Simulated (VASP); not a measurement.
# TeAs (I4/mmm) in VASP: single point with PBEsol

Aim: the single point of TeAs with PBEsol.

Everything below comes from runs of VASP 6.6.1. Logs are shortened: lines on timing, memory, paths and dates and some standing lists are left out, and cuts for length are marked.

## 1. The cell of the first run

It takes space group I4/mmm (No. 139, tetragonal). Conventional cell: a = 4.197 Å, b = 4.197 Å, c = 6.158 Å, α = 90.00°, β = 90.00°, γ = 90.00°. Within 3.9 Å of Te (site symmetry 4/mmm) lie 6 As at 2.97 to 3.08 Å. As (site symmetry 4/mmm) has 6 Te at 2.97 to 3.08 Å within 3.9 Å.

## 2. Single point, PBEsol (strain +0.0375 x Voigt [0, 1, 0, 0, 0, 0])

INCAR reads:

```
PREC = Accurate
ENCUT = 520
EDIFF = 1E-6
ISMEAR = 0
SIGMA = 0.15
LREAL = F
LASPH = T
NELM = 100
ALGO = Normal
ISIF = 2
LWAVE = F
LCHARG = F
GGA = PS
NBANDS = 12
```

KPOINTS reads:

```
regular mesh
0
Gamma
  14 14 14
```

POSCAR reads:

```
TeAs
1.0
    0.0000000000      3.0789545125      2.9676670000
    2.9676670000      0.0000000000      2.9676670000
    2.9676670000      3.0789545125      0.0000000000
Te As
1 1
Direct
    0.5000000000      0.5000000000      0.5000000000
    0.0000000000      0.0000000000      0.0000000000
```

Potentials or basis: VASP PAW PBE potentials, release 64 (Te, As).

On the command line:

```console
cat potpaw_PBE.64/Te/POTCAR potpaw_PBE.64/As/POTCAR > POTCAR
mpirun -np 1 vasp_std > vasp.out
```

OUTCAR:

```text
PREC = Accurate
   ENCUT = 520
   EDIFF = 1E-6
   ISMEAR = 0
   LREAL = F
   LASPH = T
   NELM = 100
   ISIF = 2
   GGA = PS

 ion  position               nearest neighbor table
   1  0.500  0.500  0.500-   2 2.97   2 2.97   2 2.97   2 2.97   2 3.08   2 3.08
   2  0.000  0.000  0.000-   1 2.97   1 2.97   1 2.97   1 2.97   1 3.08   1 3.08

  LATTYP: Found a body centered tetragonal cell.
 ALAT       =     4.1969149200
 C/A-ratio  =     1.4672465710

  Lattice vectors:

 A1 = (   0.0000000000,  -3.0789545125,   2.9676670000)
 A2 = (   0.0000000000,  -3.0789545125,  -2.9676670000)
 A3 = (   2.9676670000,   3.0789545125,   0.0000000000)

Analysis of symmetry for initial positions (statically):
=====================================================================
 Subroutine PRICEL returns:
 Original cell was already a primitive cell.

 Routine SETGRP: Setting up the symmetry group for a
 body centered tetragonal supercell.

 Subroutine GETGRP returns: Found 16 space group operations
 (whereof 16 operations were pure point group operations)
 out of a pool of 16 trial point group operations.

The static configuration has the point symmetry D_4h.

Analysis of symmetry for dynamics (positions and initial velocities):
=====================================================================
 Subroutine PRICEL returns:
 Original cell was already a primitive cell.

 Routine SETGRP: Setting up the symmetry group for a
 body centered tetragonal supercell.

 Subroutine GETGRP returns: Found 16 space group operations
 (whereof 16 operations were pure point group operations)
 out of a pool of 16 trial point group operations.

The dynamic configuration has the point symmetry D_4h.

 Subroutine INISYM returns: Found 16 space group operations
 (whereof 16 operations are pure point group operations),
 and found     1 'primitive' translations

----------------------------------------------------------------------------------------

                                     Primitive cell

  volume of cell :      54.2330

  direct lattice vectors                    reciprocal lattice vectors
     0.000000000  3.078954513  2.967667000    -0.168482515  0.162392786  0.168482515
     2.967667000  0.000000000  2.967667000     0.168482515 -0.162392786  0.168482515
     2.967667000  3.078954513  0.000000000     0.168482515  0.162392786 -0.168482515

  length of vectors
     4.276331174  4.196914920  4.276331174     0.288347243  0.288347243  0.288347243

  position of ions in fractional coordinates (direct lattice)
     0.500000000  0.500000000  0.500000000
     0.000000000  0.000000000  0.000000000

  ion indices of the primitive-cell ions
   primitive index   ion index
                 1           1
                 2           2

----------------------------------------------------------------------------------------

 KPOINTS: regular mesh

Automatic generation of k-mesh.
 Grid dimensions read from file:
 generate k-points for:   14   14   14

 Generating k-lattice:

  Cartesian coordinates                     Fractional coordinates (reciprocal lattice)
    -0.012034465  0.011599485  0.012034465     0.071428571  0.000000000  0.000000000
     0.012034465 -0.011599485  0.012034465    -0.000000000  0.071428571 -0.000000000
     0.012034465  0.011599485 -0.012034465     0.000000000  0.000000000  0.071428571

  Length of vectors
     0.020596232  0.020596232  0.020596232

  Shift w.r.t. Gamma in fractional coordinates (k-lattice)
     0.000000000  0.000000000  0.000000000

 Subroutine IBZKPT returns following result:
 ===========================================

 Found    244 irreducible k-points:

 Following reciprocal coordinates:
            Coordinates               Weight
  0.000000  0.000000  0.000000      1.000000
  0.071429  0.000000 -0.000000      8.000000
  0.142857  0.000000  0.000000      8.000000
  0.214286  0.000000  0.000000      8.000000
  0.285714  0.000000  0.000000      8.000000
  0.357143  0.000000  0.000000      8.000000
[... 16 lines left out ...]
  0.214286  0.142857 -0.000000     16.000000
  0.285714  0.142857 -0.000000     16.000000
 [... further k-points ...]
   k-points           NKPTS =    244   k-points in BZ     NKDIM =    244   number of bands    NBANDS=     12
   number of dos      NEDOS =    301   number of ions     NIONS =      2
   total plane-waves  NPLWV =  32768
   dimension x,y,z NGX =    32 NGY =   32 NGZ =   32
   dimension x,y,z NGXF=    64 NGYF=   64 NGZF=   64
   ions per type =               1   1
   NGX,Y,Z   is equivalent  to a cutoff of  12.44, 12.68, 12.44 a.u.
   NGXF,Y,Z  is equivalent  to a cutoff of  24.88, 25.35, 24.88 a.u.
 SYSTEM =  unknown system
   PREC   = accura    normal or accurate (medium, high low for compatibility)
   ISTART =      0    job   : 0-new  1-cont  2-samecut
   ICHARG =      2    charge: 1-file 2-atom 10-const
   ISPIN  =      1    spin polarized calculation?
   LNONCOLLINEAR =      F non collinear calculations
   LSORBIT =      F    spin-orbit coupling
   LASPH  =      T    aspherical Exc in radial PAW
   ENCUT  =  520.0 eV  38.22 Ry    6.18 a.u.   7.95  7.80  7.95*2*pi/ulx,y,z
   NELM   =    100;   NELMIN=  2; NELMDL= -5     # of ELM steps
   EDIFF  = 0.1E-05   stopping-criterion for ELM
   LREAL  =      F    real-space projection
   EDIFFG = 0.1E-04   stopping-criterion for IOM
   NSW    =      0    number of steps for IOM
   IBRION =     -1    ionic relax: 0-MD 1-quasi-New 2-CG
   NFREE  =      0    steps in history (QN), initial steepest desc. (CG)
   ISIF   =      2    stress and relaxation
   ISYM   =      2    0-nonsym 1-usesym 2-fastsym
   POTIM  = 0.5000    time-step for ionic-motion
   TEBEG  =    0.0;   TEEND  =   0.0 temperature during run
   PSTRESS=    0.0 pullay stress
   NELECT =      11.0000    total number of electrons
   NUPDOWN=      -1.0000    fix difference up-down
   EMIN   =  10.00;   EMAX   =-10.00  energy-range for DOS
   EFERMI =   0.00;   METHOD = LEGACY
   ISMEAR =     0;   SIGMA  =   0.15  broadening in eV -4-tet -1-fermi 0-gaus
   EFERMI_NEDOS =   21; number of points for ismear=-14 and -15
   IALGO  =     38    algorithm
   IMIX   =      4    mixing-type and parameters
     AMIX     =   0.40;   BMIX     =  1.00
     AMIX_MAG =   1.60;   BMIX_MAG =  1.00
  volume/ion in A,a.u.               =      27.12       182.99
  Fermi-wavevector in a.u.,A,eV,Ry     =   0.961873  1.817677 12.588113  0.925200
  Thomas-Fermi vector in A             =   2.091283
   LORBIT       =      0    0 simple, 1 ext, 2 COOP (PROOUT), +10 PAW based schemes
   GGA     = PS    functional components
   LHFCALC =     F    Hartree Fock is set to
   AEXX    =    0.0000 exact exchange contribution
   IVDW    =     0    specifies the selected vdW correction
   LEPSILON=     F    determine dielectric tensor
   LRPA    =     F    only Hartree local field effects (RPA)
 non-spin polarized calculation
 Gauss-broadening in eV      SIGMA  =   0.15
  energy-cutoff  :      520.00
  volume of cell :       54.23
 maximum number of plane-waves:      1480
   NGX = 15   NGY = 15   NGZ = 15

 number of electron      11.0000001 magnetization

 Free energy of the ion-electron system (eV)
  ---------------------------------------------------
  ext. energy  EPLUGINS =         0.00000000
  ---------------------------------------------------
  free energy    TOTEN  =        -8.42544080 eV

  energy without entropy =       -8.41431939  energy(sigma->0) =       -8.41988010

 E-fermi :   5.7758     XC(G=0):  -9.7603

 val. band max:        5.7708244203   @ k =   0.1429   0.4286   0.0714
 cond. band min:       5.7924721455   @ k =   0.5000   0.2143   0.0714
 fundamental gap:      0.0216477252
 Fermi energy:         5.7758164714

 k-point     1 :       0.0000    0.0000    0.0000
  band No.  band energies     occupation
      1      -8.1110      2.00000
      2      -1.3744      2.00000
      3       3.1676      2.00000
      4       3.1676      2.00000
      5       3.7426      2.00000
      6       7.4333      0.00000
      7       8.3759      0.00000
      8       8.3759      0.00000
      9      10.6047      0.00000
     10      10.9520      0.00000
     11      10.9520      0.00000
     12      12.3549      0.00000

 k-point     2 :       0.0714    0.0000   -0.0000
  band No.  band energies     occupation
      1      -8.0577      2.00000
      2      -1.5425      2.00000
      3       3.1867      2.00000
      4       3.2344      2.00000
      5       3.7537      2.00000
      6       7.2506      0.00000
      7       8.1346      0.00000
      8       8.1680      0.00000
      9      10.6629      0.00000
     10      10.9563      0.00000
     11      11.0553      0.00000
     12      12.6465      0.00000

 k-point     3 :       0.1429    0.0000    0.0000
  band No.  band energies     occupation
      1      -7.8982      2.00000
      2      -1.9963      2.00000
      3       3.2465      2.00000
      4       3.3894      2.00000
      5       3.7957      2.00000
      6       6.8042      0.00000
      7       7.5614      0.00000
      8       7.6627      0.00000
      9      10.7479      0.00000
     10      11.2015      0.00000
     11      11.3617      0.00000
     12      13.4104      0.00000
[... 286 lines left out ...]
 k-point    23 :       0.2143    0.1429   -0.0000
  band No.  band energies     occupation
      1      -7.6204      2.00000
      2      -2.5123      2.00000
      3       2.5645      2.00000
      4       3.0871      2.00000
      5       4.7565      2.00000
      6       5.3620      1.99990
      7       7.6383      0.00000
      8       8.5390      0.00000
      9       9.7556      0.00000
     10      12.2950      0.00000
     11      12.6401      0.00000
     12      13.0820      0.00000

 k-point    24 :       0.2857    0.1429   -0.0000
  band No.  band energies     occupation
      1      -7.3242      2.00000
      2      -3.0556      2.00000
      3       2.5457      2.00000
      4       2.9862      2.00000
      5       4.0737      2.00000
      6       5.8122      0.73143
      7       7.3195      0.00000
      8       8.1305      0.00000
      9       9.8706      0.00000
     10      12.9941      0.00000
     11      13.3260      0.00000
     12      13.9551      0.00000

 [... further k-points ...]

------------------------ aborting loop because EDIFF is reached ----------------------------------------

  FORCE on cell =-STRESS in cart. coord.  units (eV):
  Direction    XX          YY          ZZ          XY          YZ          ZX
  --------------------------------------------------------------------------------------
  -------------------------------------------------------------------------------------
  Total       -1.2475958     -2.2544988     -1.2475958     -0.0000000      0.0000000      0.0000000
  in kB      -36.8570777    -66.6034909    -36.8570777     -0.0000000      0.0000000      0.0000000
  external PRESSURE =     -46.7725488 kB  Pullay stress =       0.0000000 kB

 VOLUME and BASIS-vectors are now :
 -----------------------------------------------------------------------------
  energy-cutoff  :      520.00
  volume of cell :       54.23
      direct lattice vectors                 reciprocal lattice vectors
     0.000000000  3.078954513  2.967667000    -0.168482515  0.162392786  0.168482515
     2.967667000  0.000000000  2.967667000     0.168482515 -0.162392786  0.168482515
     2.967667000  3.078954513  0.000000000     0.168482515  0.162392786 -0.168482515

 POSITION                                       TOTAL-FORCE (eV/Angst)
 -----------------------------------------------------------------------------------
      2.96767      3.07895      2.96767        -0.000000      0.000000      0.000000
      0.00000      0.00000      0.00000         0.000000      0.000000     -0.000000
 -----------------------------------------------------------------------------------
    total drift:                                0.000000     -0.000000     -0.000000

  FREE ENERGIE OF THE ION-ELECTRON SYSTEM (eV)
  ---------------------------------------------------
  free  energy   TOTEN  =        -8.4254407994 eV

  energy  without entropy=       -8.4143193944  energy(sigma->0) =       -8.41988010
```

Run time: 40 s. Hardware: 1 thread of Intel Xeon 6975P-C (Granite Rapids), shared host; peak memory 0.31 GiB.

What came out:

| Property | Result |
| --- | --- |
| Free energy | -8.4254 eV |
| Pressure | -4.7 GPa |
| Band gap on the k mesh | zero (an odd number of electrons rules out a gap without spin polarisation) |

Caveat: the cell differs from its parent crystal (strain +0.0375 x Voigt [0, 1, 0, 0, 0, 0]); the cell stands under tension; the PAW data sets were made with another functional, which shifts forces and pressure a little; spin-orbit coupling is left out, which moves the levels of the heavy elements.
